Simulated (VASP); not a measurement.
# ScPd3 (Pm-3m) in VASP: further runs, part 3 of 3

VASP 6.6.1. The steps go on from the part before.

## Step 6: Single point, r2SCAN

This run uses another cell than the first one, of 16.73 Å³/atom, 1.082 times its volume.

The input, POSCAR:

```
ScPd3
1.0
    4.0600982589      0.0000000000      0.0000000000
    0.0000000000      4.0600982589      0.0000000000
    0.0000000000      0.0000000000      4.0600982589
Sc Pd
1 3
Direct
    0.0000000000      0.0000000000      0.0000000000
    0.0000000000      0.5000000000      0.5000000000
    0.5000000000      0.0000000000      0.5000000000
    0.5000000000      0.5000000000      0.0000000000
```

The input, INCAR.step1:

```
PREC = Accurate
ENCUT = 520
ISMEAR = 1
SIGMA = 0.1
LREAL = False
LASPH = True
NELM = 100
NBANDS = 28
GGA = PE
ALGO = Normal
EDIFF = 1E-4
LWAVE = True
LCHARG = False
```

The input, INCAR.step2:

```
PREC = Accurate
ENCUT = 520
EDIFF = 1E-7
ISMEAR = 1
SIGMA = 0.1
LREAL = False
LASPH = True
NELM = 100
ALGO = Normal
ISIF = 2
LWAVE = False
LCHARG = False
METAGGA = R2SCAN
LMIXTAU = True
NBANDS = 28
ISTART = 1
```

The input, KPOINTS:

```
Automatic mesh
0
Gamma
  6 6 6
```

Potentials or basis: VASP PAW PBE potentials, release 64 (Sc_sv, Pd).

Command:

```console
$ cat potpaw_PBE.64/Sc_sv/POTCAR potpaw_PBE.64/Pd/POTCAR > POTCAR
$ cp INCAR.step1 INCAR
$ mpirun -np 1 vasp_std > vasp.out
$ cp INCAR.step2 INCAR
$ mpirun -np 1 vasp_std > vasp.out
```

OUTCAR:

```text
PREC = Accurate
   ENCUT = 520
   EDIFF = 1E-7
   ISMEAR = 1
   LREAL = False
   LASPH = True
   NELM = 100
   ISIF = 2
   METAGGA = R2SCAN
   ISTART = 1

 ion  position               nearest neighbor table
   1  0.000  0.000  0.000-   2 2.87   3 2.87   4 2.87   2 2.87   3 2.87   2 2.87   4 2.87   2 2.87
                             3 2.87   4 2.87   3 2.87   4 2.87
   2  0.000  0.500  0.500-   1 2.87   3 2.87   4 2.87   1 2.87   4 2.87   1 2.87   3 2.87   1 2.87
                             3 2.87   4 2.87   4 2.87   3 2.87
   3  0.500  0.000  0.500-   1 2.87   2 2.87   4 2.87   1 2.87   4 2.87   2 2.87   4 2.87   4 2.87
                             1 2.87   2 2.87   1 2.87   2 2.87
   4  0.500  0.500  0.000-   1 2.87   2 2.87   3 2.87   2 2.87   3 2.87   1 2.87   3 2.87   3 2.87
                             1 2.87   2 2.87   2 2.87   1 2.87

  LATTYP: Found a simple cubic cell.
 ALAT       =     4.0600982589

  Lattice vectors:

 A1 = (   4.0600982589,   0.0000000000,   0.0000000000)
 A2 = (   0.0000000000,   4.0600982589,   0.0000000000)
 A3 = (   0.0000000000,   0.0000000000,   4.0600982589)

Analysis of symmetry for initial positions (statically):
=====================================================================
 Subroutine PRICEL returns:
 Original cell was already a primitive cell.

 Routine SETGRP: Setting up the symmetry group for a
 simple cubic supercell.

 Subroutine GETGRP returns: Found 48 space group operations
 (whereof 48 operations were pure point group operations)
 out of a pool of 48 trial point group operations.

The static configuration has the point symmetry O_h .

Analysis of symmetry for dynamics (positions and initial velocities):
=====================================================================
 Subroutine PRICEL returns:
 Original cell was already a primitive cell.

 Routine SETGRP: Setting up the symmetry group for a
 simple cubic supercell.

[... 121 lines left out ...]
   IMIX   =      4    mixing-type and parameters
     AMIX     =   0.40;   BMIX     =  1.00
     AMIX_MAG =   1.60;   BMIX_MAG =  1.00
  volume/ion in A,a.u.               =      16.73       112.91
  Fermi-wavevector in a.u.,A,eV,Ry     =   1.390378  2.627434 26.302118  1.933151
  Thomas-Fermi vector in A             =   2.514319
   LORBIT       =      0    0 simple, 1 ext, 2 COOP (PROOUT), +10 PAW based schemes
   METAGGA = R2SCAN    functional components
   LHFCALC =     F    Hartree Fock is set to
   AEXX    =    0.0000 exact exchange contribution
   IVDW    =     0    specifies the selected vdW correction
   LEPSILON=     F    determine dielectric tensor
   LRPA    =     F    only Hartree local field effects (RPA)
 non-spin polarized calculation
 Methfessel and Paxton  Order N= 1 SIGMA  =   0.10
  energy-cutoff  :      520.00
  volume of cell :       66.93
 maximum number of plane-waves:      1856
   NGX = 15   NGY = 15   NGZ = 15

 number of electron      40.9999995 magnetization

 Free energy of the ion-electron system (eV)
  ---------------------------------------------------
  ext. energy  EPLUGINS =         0.00000000
  ---------------------------------------------------
  free energy    TOTEN  =       -83.56980636 eV

  energy without entropy =      -83.56755204  energy(sigma->0) =      -83.56905492

 E-fermi :   7.6462     XC(G=0): -13.0976

 val. band max:        7.6172112278   @ k =   0.5000   0.5000   0.3333
 cond. band min:       7.6484259890   @ k =   0.5000   0.3333   0.3333
 fundamental gap:      0.0312147612
 Fermi energy:         7.6461807736

 k-point     1 :       0.0000    0.0000    0.0000
  band No.  band energies     occupation
      1     -44.0862      2.00000
      2     -21.7208      2.00000
      3     -21.7208      2.00000
      4     -21.7208      2.00000
      5       1.0398      2.00000
      6       2.9570      2.00000
[... 609 lines left out ...]
     27      11.1022      0.00000
     28      11.1022      0.00000

------------------------ aborting loop because EDIFF is reached ----------------------------------------

  FORCE on cell =-STRESS in cart. coord.  units (eV):
  Direction    XX          YY          ZZ          XY          YZ          ZX
  --------------------------------------------------------------------------------------
  -------------------------------------------------------------------------------------
  Total       -3.3948679     -3.3948679     -3.3948679      0.0000000      0.0000000     -0.0000000
  in kB      -81.2687976    -81.2687976    -81.2687976      0.0000000      0.0000000     -0.0000000
  external PRESSURE =     -81.2687976 kB  Pullay stress =       0.0000000 kB

 VOLUME and BASIS-vectors are now :
 -----------------------------------------------------------------------------
  energy-cutoff  :      520.00
  volume of cell :       66.93
      direct lattice vectors                 reciprocal lattice vectors
     4.060098259  0.000000000  0.000000000     0.246299458  0.000000000  0.000000000
     0.000000000  4.060098259  0.000000000     0.000000000  0.246299458  0.000000000
     0.000000000  0.000000000  4.060098259     0.000000000  0.000000000  0.246299458

 POSITION                                       TOTAL-FORCE (eV/Angst)
 -----------------------------------------------------------------------------------
      0.00000      0.00000      0.00000         0.000000      0.000000      0.000000
      0.00000      2.03005      2.03005         0.000000      0.000000      0.000000
      2.03005      0.00000      2.03005         0.000000      0.000000      0.000000
      2.03005      2.03005      0.00000         0.000000      0.000000      0.000000
 -----------------------------------------------------------------------------------
    total drift:                                0.000000      0.000000     -0.000000

  FREE ENERGIE OF THE ION-ELECTRON SYSTEM (eV)
  ---------------------------------------------------
  free  energy   TOTEN  =       -83.5698063556 eV

  energy  without entropy=      -83.5675520438  energy(sigma->0) =      -83.56905492
```

It took 2.8 min on 1 thread of AMD EPYC 7R43 (Zen 3), shared host; peak memory 0.15 GiB.

What came out:

* Free energy: -83.5698 eV
* Pressure: -8.1 GPa
* Band gap on the k mesh: none (metal or under the smearing width)

Levels at points of the mesh, in eV from the Fermi level:
| k point | band 16 | band 17 | band 18 | band 19 | band 20 | band 21 | band 22 | band 23 | band 24 | band 25 |
| --- | --- | --- | --- | --- | --- | --- | --- | --- | --- | --- |
| (0.00, 0.00, 0.00) | -1.01 | -0.43 | 0.01 | 0.01 | 0.01 | 2.85 | 2.85 | 3.34 | 3.34 | 3.34 |
| (0.50, 0.00, 0.00) | -1.66 | -1.66 | -1.55 | -1.48 | -0.86 | 0.01 | 1.75 | 1.75 | 2.28 | 2.81 |
| (0.50, 0.50, 0.00) | -2.02 | -1.88 | -1.88 | -1.55 | -1.31 | -0.64 | 1.94 | 1.94 | 2.18 | 2.18 |
| (0.50, 0.50, 0.50) | -1.89 | -0.31 | -0.31 | -0.31 | 1.06 | 1.06 | 1.06 | 1.19 | 2.38 | 2.38 |

Caveat: the PAW data sets were made with another functional, which shifts forces and pressure a little.

## Step 7: Overview

```tsv
cell	gap on the mesh (eV)	pressure (GPa)
Pm-3m, 15.47 Å³/atom	none	3.2
Pm-3m, 15.78 Å³/atom	none	-0.2
Pm-3m, 16.1 Å³/atom	none	-3.2
Pm-3m, 16.42 Å³/atom	none	-5.8
Pm-3m, 16.73 Å³/atom	none	-8.1
```

Alike in all rows: task single point; level r2SCAN; potentials or basis VASP PAW PBE potentials, release 64 (Sc_sv, Pd); no spin polarisation; k mesh 6 × 6 × 6; cutoff (eV) 520; smearing methfessel-paxton 0.1 eV.

Every run on the cell as given and a fine mesh finds a metal.

Caveats: the PAW data sets were made with another functional, which shifts forces and pressure a little.

Total energies depend on the potentials used, so only differences within one code and one set of settings carry meaning.
